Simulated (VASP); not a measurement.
# LiSi (Fd-3m) in VASP: settings compared

One crystal, LiSi, is run at these levels: PBE, r2SCAN, LAK, r2SCAN+rVV10; tasks: single point, relaxation of cell and atoms.

Everything below comes from runs of VASP 6.6.1. Logs are shortened: lines on timing, memory, paths and dates and some standing lists are left out, and cuts for length are marked.

### Step 1. The crystal as given

Symmetry: Fd-3m, No. 227, cubic system. The conventional cell has a = 6.221 Å, b = 6.221 Å, c = 6.221 Å, α = 90.00°, β = 90.00°, γ = 90.00°. Around Si (site symmetry -43m) lie 4 Si at 2.69 Å and 4 Li at 2.69 Å. Li (site symmetry -43m) has 4 Si at 2.69 Å and 4 Li at 2.69 Å as nearest neighbours.

The cell comes from a database or a generator and needn't be the stable form of this composition.

### Step 2. Single point, PBE

INCAR reads:

```
PREC = Accurate
ENCUT = 500
EDIFF = 1E-6
ISMEAR = 0
SIGMA = 0.02
LREAL = F
LASPH = T
NELM = 100
ALGO = Normal
ISIF = 2
LWAVE = F
LCHARG = F
GGA = PE
```

KPOINTS reads:

```
Automatic mesh
0
Gamma
  4 4 4
```

POSCAR reads:

```
LiSi
1.0
    0.0000000000      3.1106050000      3.1106050000
    3.1106050000      0.0000000000      3.1106050000
    3.1106050000      3.1106050000      0.0000000000
Si Li
2 2
Direct
    0.5000000000      0.5000000000      0.5000000000
    0.7500000000      0.7500000000      0.7500000000
    0.2500000000      0.2500000000      0.2500000000
    0.0000000000      0.0000000000      0.0000000000
```

Potentials or basis: VASP PAW PBE potentials, release 64 (Si_GW, Li_GW).

The run is started by

```
$ cat potpaw_PBE.64/Si_GW/POTCAR potpaw_PBE.64/Li_GW/POTCAR > POTCAR
$ mpirun -np 1 vasp_std > vasp.out
```

OUTCAR:

```text
PREC = Accurate
   ENCUT = 500
   EDIFF = 1E-6
   ISMEAR = 0
   LREAL = F
   LASPH = T
   NELM = 100
   ISIF = 2
   GGA = PE

 ion  position               nearest neighbor table
   1  0.500  0.500  0.500-   2 2.69   3 2.69   3 2.69   3 2.69   3 2.69   2 2.69   2 2.69   2 2.69
                             4 3.11   4 3.11   4 3.11   4 3.11   4 3.11   4 3.11
   2  0.750  0.750  0.750-   1 2.69   4 2.69   1 2.69   1 2.69   1 2.69   4 2.69   4 2.69   4 2.69
                             3 3.11   3 3.11   3 3.11   3 3.11   3 3.11   3 3.11
   3  0.250  0.250  0.250-   1 2.69   4 2.69   4 2.69   4 2.69   4 2.69   1 2.69   1 2.69   1 2.69
                             2 3.11   2 3.11   2 3.11   2 3.11   2 3.11   2 3.11
   4  0.000  0.000  0.000-   2 2.69   3 2.69   2 2.69   2 2.69   2 2.69   3 2.69   3 2.69   3 2.69
                             1 3.11   1 3.11   1 3.11   1 3.11   1 3.11   1 3.11

  LATTYP: Found a face centered cubic cell.
 ALAT       =     6.2212100000

  Lattice vectors:

 A1 = (   0.0000000000,   3.1106050000,   3.1106050000)
 A2 = (   3.1106050000,   0.0000000000,   3.1106050000)
 A3 = (   3.1106050000,   3.1106050000,   0.0000000000)

Analysis of symmetry for initial positions (statically):
=====================================================================
 Subroutine PRICEL returns:
 Original cell was already a primitive cell.

 Routine SETGRP: Setting up the symmetry group for a
 face centered cubic supercell.

 Subroutine GETGRP returns: Found 48 space group operations
 (whereof 24 operations were pure point group operations)
 out of a pool of 48 trial point group operations.

The static configuration has the point symmetry T_d .
 The point group associated with its full space group is O_h .

Analysis of symmetry for dynamics (positions and initial velocities):
=====================================================================
 Subroutine PRICEL returns:
 Original cell was already a primitive cell.

 Routine SETGRP: Setting up the symmetry group for a
 face centered cubic supercell.

 Subroutine GETGRP returns: Found 48 space group operations
 (whereof 24 operations were pure point group operations)
 out of a pool of 48 trial point group operations.

The dynamic configuration has the point symmetry T_d .
 The point group associated with its full space group is O_h .

 Subroutine INISYM returns: Found 48 space group operations
 (whereof 24 operations are pure point group operations),
 and found     1 'primitive' translations

----------------------------------------------------------------------------------------

                                     Primitive cell

  volume of cell :      60.1956

  direct lattice vectors                    reciprocal lattice vectors
     0.000000000  3.110605000  3.110605000    -0.160740435  0.160740435  0.160740435
     3.110605000  0.000000000  3.110605000     0.160740435 -0.160740435  0.160740435
     3.110605000  3.110605000  0.000000000     0.160740435  0.160740435 -0.160740435

  length of vectors
     4.399059778  4.399059778  4.399059778     0.278410600  0.278410600  0.278410600

  position of ions in fractional coordinates (direct lattice)
     0.500000000  0.500000000  0.500000000
     0.750000000  0.750000000  0.750000000
     0.250000000  0.250000000  0.250000000
     0.000000000  0.000000000  0.000000000

  ion indices of the primitive-cell ions
   primitive index   ion index
                 1           1
                 2           2
                 3           3
                 4           4

----------------------------------------------------------------------------------------

 KPOINTS: Automatic mesh

Automatic generation of k-mesh.
 Grid dimensions read from file:
 generate k-points for:    4    4    4

 Generating k-lattice:

  Cartesian coordinates                     Fractional coordinates (reciprocal lattice)
    -0.040185109  0.040185109  0.040185109     0.250000000  0.000000000  0.000000000
     0.040185109 -0.040185109  0.040185109     0.000000000  0.250000000  0.000000000
     0.040185109  0.040185109 -0.040185109     0.000000000  0.000000000  0.250000000

  Length of vectors
     0.069602650  0.069602650  0.069602650

  Shift w.r.t. Gamma in fractional coordinates (k-lattice)
     0.000000000  0.000000000  0.000000000

 Subroutine IBZKPT returns following result:
 ===========================================

 Found      8 irreducible k-points:

 Following reciprocal coordinates:
            Coordinates               Weight
  0.000000  0.000000  0.000000      1.000000
  0.250000  0.000000  0.000000      8.000000
  0.500000  0.000000  0.000000      4.000000
  0.250000  0.250000  0.000000      6.000000
  0.500000  0.250000  0.000000     24.000000
 -0.250000  0.250000  0.000000     12.000000
  0.500000  0.500000  0.000000      3.000000
 -0.250000  0.500000  0.250000      6.000000
   k-points           NKPTS =      8   k-points in BZ     NKDIM =      8   number of bands    NBANDS=      9
   number of dos      NEDOS =    301   number of ions     NIONS =      4
   total plane-waves  NPLWV =  32768
   dimension x,y,z NGX =    32 NGY =   32 NGZ =   32
   dimension x,y,z NGXF=    64 NGYF=   64 NGZF=   64
   ions per type =               2   2
   NGX,Y,Z   is equivalent  to a cutoff of  12.09, 12.09, 12.09 a.u.
   NGXF,Y,Z  is equivalent  to a cutoff of  24.19, 24.19, 24.19 a.u.
 SYSTEM =  unknown system
   PREC   = accura    normal or accurate (medium, high low for compatibility)
   ISTART =      0    job   : 0-new  1-cont  2-samecut
   ICHARG =      2    charge: 1-file 2-atom 10-const
   ISPIN  =      1    spin polarized calculation?
   LNONCOLLINEAR =      F non collinear calculations
   LSORBIT =      F    spin-orbit coupling
   LASPH  =      T    aspherical Exc in radial PAW
   ENCUT  =  500.0 eV  36.75 Ry    6.06 a.u.   8.02  8.02  8.02*2*pi/ulx,y,z
   NELM   =    100;   NELMIN=  2; NELMDL= -5     # of ELM steps
   EDIFF  = 0.1E-05   stopping-criterion for ELM
[... 8 lines left out ...]
   TEBEG  =    0.0;   TEEND  =   0.0 temperature during run
   PSTRESS=    0.0 pullay stress
   NELECT =      10.0000    total number of electrons
   NUPDOWN=      -1.0000    fix difference up-down
   EMIN   =  10.00;   EMAX   =-10.00  energy-range for DOS
   EFERMI =   0.00;   METHOD = LEGACY
   ISMEAR =     0;   SIGMA  =   0.02  broadening in eV -4-tet -1-fermi 0-gaus
   EFERMI_NEDOS =   21; number of points for ismear=-14 and -15
   IALGO  =     38    algorithm
   IMIX   =      4    mixing-type and parameters
     AMIX     =   0.40;   BMIX     =  1.00
     AMIX_MAG =   1.60;   BMIX_MAG =  1.00
  volume/ion in A,a.u.               =      15.05       101.55
  Fermi-wavevector in a.u.,A,eV,Ry     =   0.899953  1.700665 11.019575  0.809916
  Thomas-Fermi vector in A             =   2.022851
   LORBIT       =      0    0 simple, 1 ext, 2 COOP (PROOUT), +10 PAW based schemes
   GGA     = PE    functional components
   LHFCALC =     F    Hartree Fock is set to
   AEXX    =    0.0000 exact exchange contribution
   IVDW    =     0    specifies the selected vdW correction
   LEPSILON=     F    determine dielectric tensor
   LRPA    =     F    only Hartree local field effects (RPA)
 non-spin polarized calculation
 Gauss-broadening in eV      SIGMA  =   0.02
  energy-cutoff  :      500.00
  volume of cell :       60.20
 maximum number of plane-waves:      1540
   NGX = 17   NGY = 17   NGZ = 17

 number of electron      10.0000000 magnetization

 Free energy of the ion-electron system (eV)
  ---------------------------------------------------
  ext. energy  EPLUGINS =         0.00000000
  ---------------------------------------------------
  free energy    TOTEN  =       -14.76618757 eV

  energy without entropy =      -14.76618757  energy(sigma->0) =      -14.76618757

 E-fermi :   3.9430     XC(G=0):  -9.3057

 val. band max:        3.8507521795   @ k =   0.0000   0.0000   0.0000
 cond. band min:       4.1185492320   @ k =   0.5000   0.0000   0.0000
 fundamental gap:      0.2677970524
 Fermi energy:         3.9430386878

 k-point     1 :       0.0000    0.0000    0.0000
  band No.  band energies     occupation
      1      -7.0621      2.00000
      2       2.4440      2.00000
      3       2.7208      2.00000
      4       2.7208      2.00000
      5       2.7208      2.00000
      6       3.8508      2.00000
      7       3.8508      2.00000
      8       3.8508      2.00000
      9       8.2396      0.00000

 k-point     2 :       0.2500    0.0000    0.0000
  band No.  band energies     occupation
      1      -6.5408      2.00000
      2      -1.0275      2.00000
      3       1.9674      2.00000
      4       1.9674      2.00000
      5       2.7838      2.00000
      6       4.5586      0.00000
      7       4.5586      0.00000
      8       7.0248      0.00000
      9       7.2643      0.00000

 k-point     3 :       0.5000    0.0000    0.0000
  band No.  band energies     occupation
      1      -5.6391      2.00000
      2      -3.0858      2.00000
      3       1.6393      2.00000
      4       1.6393      2.00000
      5       2.4702      2.00000
      6       4.1185      0.00000
      7       4.1185      0.00000
      8       8.8639      0.00000
      9       9.9728      0.00000

 k-point     4 :       0.2500    0.2500    0.0000
  band No.  band energies     occupation
      1      -6.3406      2.00000
      2      -0.9924      2.00000
      3       0.8282      2.00000
      4       0.8282      2.00000
      5       3.3149      2.00000
      6       4.2329      0.00000
      7       6.4662      0.00000
      8       6.4662      0.00000
      9       7.0425      0.00000

 k-point     5 :       0.5000    0.2500    0.0000
  band No.  band energies     occupation
      1      -5.2909      2.00000
      2      -3.0464      2.00000
      3      -0.2622      2.00000
      4       0.5843      2.00000
      5       3.2734      2.00000
      6       5.2661      0.00000
      7       6.3756      0.00000
      8       6.5962      0.00000
      9      10.0000      0.00000

 k-point     6 :      -0.2500    0.2500    0.0000
  band No.  band energies     occupation
      1      -5.7340      2.00000
      2      -2.4138      2.00000
      3      -0.3436      2.00000
      4       1.4373      2.00000
      5       3.3184      2.00000
      6       5.5753      0.00000
      7       6.4060      0.00000
      8       6.5552      0.00000
      9       6.7027      0.00000

 k-point     7 :       0.5000    0.5000    0.0000
  band No.  band energies     occupation
      1      -4.2152      2.00000
      2      -4.2152      2.00000
      3      -0.0016      2.00000
      4      -0.0016      2.00000
      5       3.0384      2.00000
      6       3.0384      2.00000
      7       9.2323      0.00000
      8       9.2323      0.00000
      9      10.3259      0.00000

 k-point     8 :      -0.2500    0.5000    0.2500
  band No.  band energies     occupation
      1      -4.1758      2.00000
      2      -4.1758      2.00000
      3      -0.4366      2.00000
      4      -0.4366      2.00000
      5       4.9662      0.00000
      6       4.9662      0.00000
      7       6.3340      0.00000
      8       6.3340      0.00000
      9      10.0754      0.00000

------------------------ aborting loop because EDIFF is reached ----------------------------------------

  FORCE on cell =-STRESS in cart. coord.  units (eV):
  Direction    XX          YY          ZZ          XY          YZ          ZX
  --------------------------------------------------------------------------------------
  -------------------------------------------------------------------------------------
  Total       -0.3238420     -0.3238420     -0.3238420     -0.0000000     -0.0000000      0.0000000
  in kB       -8.6194432     -8.6194432     -8.6194432     -0.0000000     -0.0000000      0.0000000
  external PRESSURE =      -8.6194432 kB  Pullay stress =       0.0000000 kB

 VOLUME and BASIS-vectors are now :
 -----------------------------------------------------------------------------
  energy-cutoff  :      500.00
  volume of cell :       60.20
      direct lattice vectors                 reciprocal lattice vectors
     0.000000000  3.110605000  3.110605000    -0.160740435  0.160740435  0.160740435
     3.110605000  0.000000000  3.110605000     0.160740435 -0.160740435  0.160740435
     3.110605000  3.110605000  0.000000000     0.160740435  0.160740435 -0.160740435

 POSITION                                       TOTAL-FORCE (eV/Angst)
 -----------------------------------------------------------------------------------
      3.11061      3.11061      3.11061        -0.000000     -0.000000     -0.000000
      4.66591      4.66591      4.66591         0.000000      0.000000      0.000000
      1.55530      1.55530      1.55530        -0.000000     -0.000000     -0.000000
      0.00000      0.00000      0.00000         0.000000      0.000000      0.000000
 -----------------------------------------------------------------------------------
    total drift:                               -0.000000     -0.000000      0.000000

  FREE ENERGIE OF THE ION-ELECTRON SYSTEM (eV)
  ---------------------------------------------------
  free  energy   TOTEN  =       -14.7661875668 eV

  energy  without entropy=      -14.7661875668  energy(sigma->0) =      -14.76618757
```

It took 10 s on 1 thread of Intel Xeon Platinum 8175M at 2.50GHz (Skylake/Cascade Lake), shared host; peak memory 0.17 GiB.

Results:

```
Free energy            : -14.7662 eV
Pressure               : -0.9 GPa
Band gap on the k mesh : none (metal or under the smearing width)
```

Levels at points of the mesh, in eV from the Fermi level:
```
           k point  band 2  band 3  band 4  band 5  band 6  band 7  band 8  band 9
(0.00, 0.00, 0.00)   -1.50   -1.22   -1.22   -1.22   -0.09   -0.09   -0.09    4.30
(0.50, 0.00, 0.00)   -7.03   -2.30   -2.30   -1.47    0.18    0.18    4.92    6.03
(0.50, 0.50, 0.00)   -8.16   -3.94   -3.94   -0.90   -0.90    5.29    5.29    6.38
```

Caveat: the k mesh is coarse (spacing up to 0.44 Å⁻¹), so the values aren't converged.

### Step 3. Relaxation of cell and atoms, r2SCAN

INCAR reads:

```
SYSTEM = LiSi
  ALGO = Normal
  EDIFF = 1E-6
  EDIFFG = -0.01
  ENCUT = 600
  IBRION = 2
  ISIF = 3
  ISMEAR = 0
  LASPH = .True.
  LCHARG = .False.
  LMIXTAU = .True.
  LREAL = .False.
  LWAVE = .False.
  METAGGA = R2SCAN
  NELM = 80
  NSW = 40
  PREC = Accurate
  SIGMA = 0.05
```

KPOINTS reads:

```
k-points
0
Gamma
  7 7 7
  0 0 0
```

POSCAR is that of step 2.

Potentials or basis: VASP PAW PBE potentials, release 64 (Si, Li_sv).

The run is started by

```
$ cat potpaw_PBE.64/Si/POTCAR potpaw_PBE.64/Li_sv/POTCAR > POTCAR
$ mpirun -np 1 vasp_std > vasp.out
```

Run time: 2.2 min. Hardware: 1 thread of Intel Xeon 6975P-C (Granite Rapids), shared host; peak memory 0.22 GiB.

Results (log left out):

```yaml
Free_energy: -21.7429 eV
Relaxed_volume: 14.71 Å³/atom
Relaxed_cell: a = 4.366 Å, b = 4.366 Å, c = 4.366 Å, α = 60.00°, β = 60.00°, γ = 60.00°
Space_group_after_relaxing_to_0.05_Å: Fd-3m (No. 227)
Energy_gained_by_relaxing: 0.7 meV/atom
Ionic_steps: 3
Pressure_after_relaxing: 0.0 GPa
Band_gap_on_the_k_mesh: none (metal or under the smearing width)
```

The path:
| step | energy change (eV) | largest force (eV/Å) | pressure (GPa) | volume (Å³) |
| --- | --- | --- | --- | --- |
| 1 | 0.0000 | 0.0000 | -0.93 | 60.20 |
| 2 | -0.0024 | 0.0000 | -0.41 | 59.44 |
| 3 | -0.0028 | 0.0000 | -0.04 | 58.85 |

Final structure:
```
Si Li
1.0
     0.00000    3.08730    3.08730
     3.08730    0.00000    3.08730
     3.08730    3.08730    0.00000
Si Li
2 2
Cartesian
  3.0873 3.0873 3.0873
  4.6310 4.6310 4.6310
  1.5437 1.5437 1.5437
  0.0000 0.0000 0.0000
```

Levels at points of the mesh, in eV from the Fermi level:
| k point | band 5 | band 6 | band 7 | band 8 | band 9 | band 10 |
| --- | --- | --- | --- | --- | --- | --- |
| (0.00, 0.00, 0.00) | -1.60 | -1.60 | -1.37 | -0.37 | -0.37 | -0.37 |

Caveat: the cutoff is under 1.25 times the usual one of these potentials, so pressure, stress and relaxed cells hold a basis-set (Pulay) error; the PAW data sets were made with another functional, which shifts forces and pressure a little.

(Part 1 of 2 ends here.)
